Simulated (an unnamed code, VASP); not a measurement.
## AlP: VASP beside the unnamed code

One calculation is typed for both programs; each brings its own data sets. How far apart do they land? The cell is taken from a series of runs on this material, whose earlier steps may have relaxed, scaled, displaced or heated it; both programs get it as it stands.

Calculated with the unnamed code; plane waves, with VASP 6.6.1 beside it; LDA.

## (1) Set-up

The structure is tetragonal, space group I-4m2 (No. 119). Conventional cell: a = 3.804 Å, b = 3.804 Å, c = 5.597 Å, α = 90.00°, β = 90.00°, γ = 90.00°. Nearest to Al lie 4 P at 2.36 Å. P has 4 Al at 2.36 Å nearest. Farther neighbours are not listed.

## (2) VASP: zone-centre phonons, LDA, pair 1

Second derivatives magnify differences that forces hide, and they need a tight electronic threshold.

Lines of VASP's logs that name or quote its potential files are left out.

File INCAR:

```
SYSTEM = AlP
PREC = Accurate
ENCUT = 500
EDIFF = 1E-08
NELM = 120
ISMEAR = 0
SIGMA = 0.01
LREAL = .FALSE.
ALGO = Normal
GGA = CA
NBANDS = 10
LORBIT = 11
LWAVE = .FALSE.
LCHARG = .FALSE.
ISIF = 2
IBRION = 8
LEPSILON = .TRUE.
LASPH = .TRUE.
GGA_COMPAT = .FALSE.
EFERMI = MIDGAP
KPAR = 2
```

File POSCAR:

```
AlP
1.0
    0.0000000000      2.6901681680      2.7984574852
    2.6901681680      0.0000000000      2.7984574852
    2.6901681680      2.6901681680      0.0000000000
Al P
1 1
Direct
    0.0000000000      0.0000000000      0.0000000000
    0.7500000000      0.7500000000      0.7500000000
```

File KPOINTS:

```
Automatic mesh
0
Gamma
12 12 12
0 0 0
```

PAW data sets: Al and P (LDA family, release 64).

Command:

```sh
mpirun -np 2 vasp_std
```

Numbers of over 12 decimals in the logs are rounded to 6 here.

Output:

```text
[banner, memory and clock lines left out]
running    2 mpi-ranks, on    1 nodes
 distrk:  each k-point on    1 cores,    2 groups
 distr:  one band on    1 cores,    1 groups

 POSCAR found type information on POSCAR AlP
 POSCAR found :  2 types and       2 ions
 LDA part: xc-table for (Slater(with rela. corr.)+CA(PZ))
 , standard interpolation
 POSCAR, INCAR and KPOINTS ok, starting setup
 FFT: planning ... GRIDC
 FFT: planning ... GRID_SOFT
 FFT: planning ... GRID
 WAVECAR not read
 entering main loop
       N       E                     dE             d eps       ncg     rms          rms(c)
DAV:   1     0.988696612158E+01    0.98870E+01   -0.31069E+03  3308   0.592E+02
DAV:   2    -0.110356551563E+02   -0.20923E+02   -0.20037E+02  4318   0.896E+01
DAV:   3    -0.118302703647E+02   -0.79462E+00   -0.79340E+00  4114   0.179E+01
DAV:   4    -0.118363533876E+02   -0.60830E-02   -0.60821E-02  4036   0.187E+00
DAV:   5    -0.118364243434E+02   -0.70956E-04   -0.70955E-04  4040   0.187E-01    0.465E+00
DAV:   6    -0.114730437318E+02    0.36338E+00   -0.73369E-01  3668   0.336E+00    0.289E+00
DAV:   7    -0.114088491152E+02    0.64195E-01   -0.22813E-01  4076   0.201E+00    0.145E+00
DAV:   8    -0.114037239513E+02    0.51252E-02   -0.17808E-02  3552   0.656E-01    0.191E-01
DAV:   9    -0.114035565410E+02    0.16741E-03   -0.12066E-03  3622   0.187E-01    0.597E-02
DAV:  10    -0.114035707334E+02   -0.14192E-04   -0.42881E-05  3838   0.370E-02    0.174E-02
DAV:  11    -0.114035728240E+02   -0.20906E-05   -0.44265E-06  3902   0.122E-02    0.123E-02
DAV:  12    -0.114035726121E+02    0.21193E-06   -0.14151E-06  3624   0.515E-03    0.224E-03
DAV:  13    -0.114035726037E+02    0.83870E-08   -0.55849E-08  3694   0.135E-03
   1 F= -.11403573E+02 E0= -.11403573E+02  d E =0.000000E+00
 Linear response reoptimize wavefunctions to high precision
DAV:   1    -0.114035726027E+02    0.10062E-08   -0.39181E-09  3692   0.333E-04
DAV:   2    -0.114035726027E+02   -0.12790E-10   -0.39505E-11  1858   0.470E-05
 Linear response G [H, r] |phi>, progress :
  Direction:   1
       N       E                     dE             d eps       ncg     rms
RMM:   1    -0.406104877922E+02   -0.40610E+02   -0.25760E+00  8464   0.436E+01
RMM:   2    -0.306047059536E+02    0.10006E+02   -0.41570E+00  5401   0.121E+01
RMM:   3    -0.305818100313E+02    0.22896E-01   -0.12479E-01  5463   0.209E+00
RMM:   4    -0.305803990199E+02    0.14110E-02   -0.29395E-03  5720   0.329E-01
RMM:   5    -0.305803569886E+02    0.42031E-04   -0.22010E-04  5695   0.574E-02
RMM:   6    -0.305803459243E+02    0.11064E-04   -0.22812E-05  5887   0.114E-02
RMM:   7    -0.305803444368E+02    0.14875E-05   -0.41873E-06  5844   0.226E-03
RMM:   8    -0.305803441289E+02    0.30787E-06    0.13714E-06  6019   0.531E-04
RMM:   9    -0.305803441019E+02    0.27070E-07    0.89264E-07  4965   0.158E-04
RMM:  10    -0.305803441723E+02   -0.70476E-07    0.97603E-07  3889   0.875E-05
RMM:  11    -0.305803440498E+02    0.12249E-06    0.35613E-06  3109   0.762E-05
RMM:  12    -0.305803440294E+02    0.20465E-07    0.97141E-07  2562   0.758E-05
RMM:  13    -0.305803439532E+02    0.76145E-07    0.15195E-06  2094   0.752E-05
RMM:  14    -0.305803439487E+02    0.45057E-08    0.11537E-06  1821   0.748E-05
 Linear response G [H, r] |phi>, progress :
  Direction:   2
       N       E                     dE             d eps       ncg     rms
RMM:   1    -0.334906098355E+02   -0.33491E+02    0.39096E+01  8324   0.418E+01
RMM:   2    -0.267492658751E+02    0.67413E+01   -0.34004E+00  5379   0.110E+01
RMM:   3    -0.267318489470E+02    0.17417E-01   -0.10865E-01  5443   0.191E+00
RMM:   4    -0.267305776733E+02    0.12713E-02   -0.26485E-03  5686   0.308E-01
RMM:   5    -0.267305451779E+02    0.32495E-04   -0.19221E-04  5699   0.548E-02
RMM:   6    -0.267305360970E+02    0.90810E-05   -0.18235E-05  5895   0.111E-02
RMM:   7    -0.267305349572E+02    0.11397E-05   -0.28392E-06  5885   0.220E-03
RMM:   8    -0.267305348000E+02    0.15718E-06   -0.10319E-06  5994   0.515E-04
RMM:   9    -0.267305348045E+02   -0.44705E-08    0.57792E-07  4958   0.148E-04
RMM:  10    -0.267305347963E+02    0.81852E-08    0.41795E-07  4004   0.786E-05
RMM:  11    -0.267305347960E+02    0.35223E-09    0.70770E-07  3143   0.668E-05
RMM:  12    -0.267305347976E+02   -0.16327E-08    0.27217E-07  2602   0.666E-05
RMM:  13    -0.267305347966E+02    0.10184E-08   -0.48325E-07  2115   0.660E-05
RMM:  14    -0.267305347970E+02   -0.42463E-09   -0.36496E-07  1827   0.659E-05
 Linear response G [H, r] |phi>, progress :
  Direction:   3
       N       E                     dE             d eps       ncg     rms
RMM:   1    -0.366518157333E+02   -0.36652E+02    0.17539E+01  8274   0.421E+01
RMM:   2    -0.286638278536E+02    0.79880E+01   -0.36278E+00  5362   0.114E+01
RMM:   3    -0.286467594994E+02    0.17068E-01   -0.10637E-01  5393   0.197E+00
RMM:   4    -0.286462022224E+02    0.55728E-03   -0.20487E-03  5639   0.316E-01
[...]
Linear response to external field (no local field effect), progress :
  Direction:   3
       N       E                     dE             d eps       ncg     rms          rms(c)
RMM:   1    -0.907965081573E+00   -0.90797E+00   -0.37855E+00  7437   0.335E+00
RMM:   2    -0.938414456327E+00   -0.30449E-01   -0.13873E-02  5337   0.678E-01
[...]
dielectric tensor                  component  2 :     1.439     8.327     0.119
 Linear response to external field, progress :
  Direction:   3
       N       E                     dE             d eps       ncg     rms          rms(c)
RMM:   1    -0.907786819490E+00   -0.90779E+00   -0.37837E+00 12824   0.335E+00
RMM:   2    -0.938417289436E+00   -0.30630E-01   -0.13778E-02  9190   0.676E-01    0.148E+00
RMM:   3    -0.874508633588E+00    0.63909E-01   -0.46005E-02  9051   0.925E-01    0.755E-01
RMM:   4    -0.890172661954E+00   -0.15664E-01   -0.28322E-02  9186   0.761E-01    0.203E-01
RMM:   5    -0.904543050922E+00   -0.14370E-01   -0.11267E-03  9128   0.203E-01    0.517E-02
RMM:   6    -0.904780390309E+00   -0.23734E-03   -0.28709E-05  9543   0.340E-02    0.318E-02
RMM:   7    -0.905245309054E+00   -0.46492E-03   -0.47759E-06  9484   0.115E-02    0.189E-03
RMM:   8    -0.905275550464E+00   -0.30241E-04   -0.27998E-07  9734   0.281E-03    0.431E-04
RMM:   9    -0.905279501467E+00   -0.39510E-05   -0.93523E-09  9746   0.753E-04    0.363E-04
RMM:  10    -0.905280822216E+00   -0.13207E-05   -0.88848E-09  9197   0.157E-04    0.110E-04
RMM:  11    -0.905280728747E+00    0.93469E-07    0.52800E-08  7154   0.509E-05    0.131E-05
RMM:  12    -0.905280792827E+00   -0.64081E-07    0.33598E-08  4127   0.367E-05    0.305E-06
 change of polarisation eV/A/(eV/A) component  3 :     0.584     0.150     1.689
 dielectric tensor                  component  3 :     2.609     0.670     8.546
 Linear response DOF=           4
 Linear response progress:
  Degree of freedom:   1/  4
       N       E                     dE             d eps       ncg     rms          rms(c)
RMM:   1    -0.711149523614E-02   -0.71115E-02   -0.17766E-03 23145   0.565E-01
RMM:   2    -0.585361704631E-02    0.12579E-02   -0.47405E-04 14757   0.138E-01    0.666E-02
RMM:   3    -0.578537820724E-02    0.68239E-04   -0.23523E-05 15657   0.284E-02    0.394E-02
RMM:   4    -0.577246021655E-02    0.12918E-04   -0.20585E-05 15312   0.260E-02    0.546E-03
RMM:   5    -0.576196791719E-02    0.10492E-04   -0.94972E-07 16033   0.595E-03    0.876E-04
RMM:   6    -0.575992856756E-02    0.20393E-05   -0.15210E-08 16253   0.103E-03    0.396E-04
RMM:   7    -0.575851009945E-02    0.14185E-05    0.54856E-09 16181   0.365E-04    0.734E-05
RMM:   8    -0.575849650004E-02    0.13599E-07    0.62312E-09 16527   0.729E-05    0.294E-05
RMM:   9    -0.575849725424E-02   -0.75420E-09    0.57454E-09 16643   0.242E-05    0.282E-06
 first order change of Fermi-energy  -0.70795E-05
 force on displaced ion       1 direction 1 :  -9.922   0.000   0.000
 Born effective charge ion    1 direction 1 :   2.173   0.000   0.000
 Linear response progress:
  Degree of freedom:   2/  4
       N       E                     dE             d eps       ncg     rms          rms(c)
RMM:   1    -0.719900196102E-02   -0.71990E-02    0.38724E-04 13290   0.581E-01
RMM:   2    -0.604979660887E-02    0.11492E-02   -0.45981E-04  8737   0.136E-01    0.702E-02
RMM:   3    -0.598730080265E-02    0.62496E-04   -0.30072E-05  9219   0.309E-02    0.410E-02
RMM:   4    -0.598865918491E-02   -0.13584E-05   -0.24546E-05  8942   0.273E-02    0.712E-03
RMM:   5    -0.598018683341E-02    0.84724E-05   -0.12007E-06  9346   0.669E-03    0.936E-04
RMM:   6    -0.597867403114E-02    0.15128E-05   -0.27826E-08  9496   0.110E-03    0.417E-04
RMM:   7    -0.597708041175E-02    0.15936E-05   -0.52206E-09  9445   0.408E-04    0.787E-05
RMM:   8    -0.597708726880E-02   -0.68571E-08   -0.27930E-10  9643   0.749E-05    0.315E-05
 first order change of Fermi-energy   0.13613E+01
 force on displaced ion       1 direction 3 :   0.000   0.000 -10.189
 Born effective charge ion    1 direction 3 :   0.000   0.000   2.323
 Linear response progress:
  Degree of freedom:   3/  4
       N       E                     dE             d eps       ncg     rms          rms(c)
RMM:   1    -0.500364856091E-01   -0.50036E-01    0.38597E-02 22569   0.148E+00
RMM:   2    -0.488569623300E-01    0.11795E-02   -0.10475E-03 14745   0.215E-01    0.112E-01
RMM:   3    -0.491071561762E-01   -0.25019E-03   -0.13466E-04 15356   0.570E-02    0.597E-02
RMM:   4    -0.495475589584E-01   -0.44040E-03   -0.89965E-05 15362   0.431E-02    0.137E-02
RMM:   5    -0.495402103725E-01    0.73486E-05   -0.53917E-06 15951   0.131E-02    0.582E-03
RMM:   6    -0.495406626300E-01   -0.45226E-06   -0.51213E-08 16449   0.180E-03    0.498E-03
RMM:   7    -0.495435555006E-01   -0.28929E-05   -0.46674E-08 16068   0.998E-04    0.802E-04
RMM:   8    -0.495427194333E-01    0.83607E-06   -0.55323E-10 16568   0.190E-04    0.125E-04
RMM:   9    -0.495424595249E-01    0.25991E-06    0.24133E-09 16469   0.633E-05    0.145E-05
RMM:  10    -0.495424639488E-01   -0.44239E-08   -0.47940E-09 17258   0.128E-05    0.107E-05
 first order change of Fermi-energy   0.45133E-04
 force on displaced ion       2 direction 1 :  -9.921   0.000  -0.000
 Born effective charge ion    2 direction 1 :  -2.176   0.000   0.000
 Linear response progress:
  Degree of freedom:   4/  4
       N       E                     dE             d eps       ncg     rms          rms(c)
RMM:   1    -0.503427694310E-01   -0.50343E-01    0.42580E-02 13013   0.148E+00
RMM:   2    -0.492651621890E-01    0.10776E-02   -0.11070E-03  8699   0.221E-01    0.119E-01
RMM:   3    -0.495238374276E-01   -0.25868E-03   -0.16408E-04  8967   0.617E-02    0.621E-02
RMM:   4    -0.499849138486E-01   -0.46108E-03   -0.10734E-04  8944   0.462E-02    0.144E-02
RMM:   5    -0.499785165224E-01    0.63973E-05   -0.62432E-06  9319   0.141E-02    0.613E-03
RMM:   6    -0.499794010386E-01   -0.88452E-06   -0.62982E-08  9561   0.194E-03    0.525E-03
RMM:   7    -0.499829465177E-01   -0.35455E-05   -0.59358E-08  9383   0.110E-03    0.691E-04
RMM:   8    -0.499823718401E-01    0.57468E-06   -0.19966E-09  9686   0.197E-04    0.134E-04
RMM:   9    -0.499821011977E-01    0.27064E-06   -0.10614E-09  9526   0.625E-05    0.115E-05
RMM:  10    -0.499821636520E-01   -0.62454E-07   -0.68726E-09  9992   0.129E-05    0.718E-06
RMM:  11    -0.499821752687E-01   -0.11617E-07   -0.72137E-09  9518   0.541E-06    0.235E-06
RMM:  12    -0.499821707314E-01    0.45374E-08   -0.97675E-10  7271   0.281E-06    0.823E-07
 first order change of Fermi-energy  -0.13607E+01
 force on displaced ion       2 direction 3 :  -0.000  -0.000 -10.187
 Born effective charge ion    2 direction 3 :   0.000   0.000  -2.325
 Born effective charges drift removed
 Linear response finished
```

From OUTCAR (step 2):

```text
ion  position               nearest neighbor table
   1  0.000  0.000  0.000-   2 2.36   2 2.36   2 2.36   2 2.36
   2  0.750  0.750  0.750-   1 2.36   1 2.36   1 2.36   1 2.36

  LATTYP: Found a body centered tetragonal cell.
 ALAT       =     3.8044723082
 C/A-ratio  =     1.4711409407

 Subroutine GETGRP returns: Found  8 space group operations
 (whereof  8 operations were pure point group operations)

The static configuration has the point symmetry D_2d.

 Found    163 irreducible k-points:

   k-points           NKPTS =    163   k-points in BZ     NKDIM =    163   number of bands    NBANDS=     10

   dimension x,y,z NGX =    28 NGY =   28 NGZ =   28
   dimension x,y,z NGXF=    56 NGYF=   56 NGZF=   56

   ENCUT  =  500.0 eV  36.75 Ry    6.06 a.u.   7.08  7.08  6.94*2*pi/ulx,y,z

   NELECT =       8.0000    total number of electrons

 k-points in reciprocal lattice and weights: Automatic mesh
   0.00000000  0.00000000  0.00000000       0.001
   0.08333333 -0.00000000  0.00000000       0.005
   0.16666667  0.00000000  0.00000000       0.005
   0.25000000  0.00000000  0.00000000       0.005
   0.33333333  0.00000000  0.00000000       0.005
   0.41666667  0.00000000  0.00000000       0.005
   0.50000000  0.00000000  0.00000000       0.002
   0.08333333  0.08333333  0.00000000       0.001
   0.16666667  0.08333333  0.00000000       0.005
[...]
-0.33333333  0.16666667  0.50000000       0.002
  -0.25000000  0.25000000  0.50000000       0.001

 average (electrostatic) potential at core
       1 -73.2351       2 -83.7183

  Total        0.0113326      0.0113326     -0.6853043      0.0000000     -0.0000000      0.0000000
  in kB        0.4482626      0.4482626    -27.1073140      0.0000000     -0.0000000      0.0000000
  external PRESSURE =      -8.7369296 kB  Pullay stress =       0.0000000 kB

  energy-cutoff  :      500.00
  volume of cell :       40.50
      direct lattice vectors                 reciprocal lattice vectors
     0.000000000  2.690168168  2.798457485    -0.185861987  0.185861987  0.178669857
     2.690168168  0.000000000  2.798457485     0.185861987 -0.185861987  0.178669857
     2.690168168  2.690168168  0.000000000     0.185861987  0.185861987 -0.178669857

 POSITION                                       TOTAL-FORCE (eV/Angst)
 -----------------------------------------------------------------------------------
      0.00000      0.00000      0.00000        -0.000000     -0.000000      0.000000
      4.03525      4.03525      4.19769         0.000000      0.000000     -0.000000
 -----------------------------------------------------------------------------------
    total drift:                                0.000000      0.000000     -0.000000

 MACROSCOPIC STATIC DIELECTRIC TENSOR (including local field effects in DFT)
 ------------------------------------------------------
           8.326652    -0.000000     0.000000
          -0.000000     8.326652     0.000000
           0.000000     0.000000     8.545856
 ------------------------------------------------------

 PIEZOELECTRIC TENSOR (including local field effects)  for field in x, y, z        (C/m^2)
          XX          YY          ZZ          XY          YZ          ZX
  --------------------------------------------------------------------------------
  x     0.00000     0.00000     0.00000     0.00000     0.68635     0.00000
  y    -0.00000     0.00000     0.00000     0.00000     0.00000     0.68634
  z     0.00000     0.00000     0.00000     0.66443     0.00000     0.00000

 BORN EFFECTIVE CHARGES (including local field effects) (in |e|, cummulative output)
 ---------------------------------------------------------------------------------
 ion    1
    1     2.17488     0.00000     0.00000
    2     0.00000     2.17488     0.00000
    3     0.00000     0.00000     2.32412
 ion    2
    1    -2.17488     0.00000     0.00000
    2     0.00000    -2.17488     0.00000
    3     0.00000     0.00000    -2.32412

 Eigenvectors and eigenvalues of the dynamical matrix
 ----------------------------------------------------

   1 f  =   13.140717 THz    82.565561 2PiTHz  438.327144 cm-1    54.345615 meV
             X         Y         Z           dx          dy          dz
      0.000000  0.000000  0.000000     0.000000   -0.000000    0.731099
      4.035252  4.035252  4.197686    -0.000000    0.000000   -0.682272

   2 f  =   12.967324 THz    81.476097 2PiTHz  432.543358 cm-1    53.628517 meV
             X         Y         Z           dx          dy          dz
      0.000000  0.000000  0.000000     0.000000   -0.731080   -0.000000
      4.035252  4.035252  4.197686    -0.000000    0.682292    0.000000

   3 f  =   12.967324 THz    81.476097 2PiTHz  432.543358 cm-1    53.628517 meV
             X         Y         Z           dx          dy          dz
      0.000000  0.000000  0.000000    -0.731080   -0.000000    0.000000
      4.035252  4.035252  4.197686     0.682292    0.000000    0.000000

   4 f/i=    0.000374 THz     0.002351 2PiTHz    0.012479 cm-1     0.001547 meV
             X         Y         Z           dx          dy          dz
      0.000000  0.000000  0.000000    -0.670848    0.124438    0.000000
      4.035252  4.035252  4.197686    -0.718818    0.133337    0.000000

   5 f/i=    0.000374 THz     0.002351 2PiTHz    0.012479 cm-1     0.001547 meV
             X         Y         Z           dx          dy          dz
      0.000000  0.000000  0.000000    -0.124438   -0.670848   -0.000000
      4.035252  4.035252  4.197686    -0.133337   -0.718818   -0.000000

   6 f/i=    0.000742 THz     0.004664 2PiTHz    0.024760 cm-1     0.003070 meV
             X         Y         Z           dx          dy          dz
      0.000000  0.000000  0.000000     0.000000    0.000000   -0.682272
      4.035252  4.035252  4.197686     0.000000    0.000000   -0.731099

 MACROSCOPIC STATIC DIELECTRIC TENSOR IONIC CONTRIBUTION
 ------------------------------------------------------
           2.129937     0.000000     0.000000
           0.000000     2.129937     0.000000
           0.000000     0.000000     2.368534
 ------------------------------------------------------

 ELASTIC MODULI CONTR FROM IONIC RELAXATION (kBar)
 Direction    XX          YY          ZZ          XY          YZ          ZX
 --------------------------------------------------------------------------------
 XX           0.0000      0.0000      0.0000      0.0000      0.0000      0.0000
 YY           0.0000      0.0000      0.0000      0.0000      0.0000      0.0000
 ZZ           0.0000      0.0000      0.0000      0.0000      0.0000      0.0000
 XY           0.0000      0.0000      0.0000   -244.6908      0.0000      0.0000
 YZ           0.0000      0.0000      0.0000      0.0000   -263.4864     -0.0000
 ZX           0.0000      0.0000      0.0000      0.0000     -0.0000   -249.5577
 --------------------------------------------------------------------------------

 PIEZOELECTRIC TENSOR IONIC CONTR  for field in x, y, z        (C/m^2)
          XX          YY          ZZ          XY          YZ          ZX
  --------------------------------------------------------------------------------
  x     0.00000     0.00000     0.00000     0.00000    -0.70491    -0.00000
  y     0.00000     0.00000     0.00000     0.00000    -0.00000    -0.68603
  z     0.00000     0.00000     0.00000    -0.71634     0.00000     0.00000
```

(Part 1 of 2 ends here.)

[Lines on the potential files, build, host, timing and source positions are cut from VASP's logs without a mark.]

[Logs are printed without paths, hosts, clocks, repeated set-up lines and the standing remarks that a program may print on its own settings, such as how far it seeks lower states.]

[Hosts, paths, dates, database ids (printed as entryN), source tags and the programs' standing remarks are cut or masked in the printed files.]

[VASP runs that did not converge can be left out without a line of their own.]
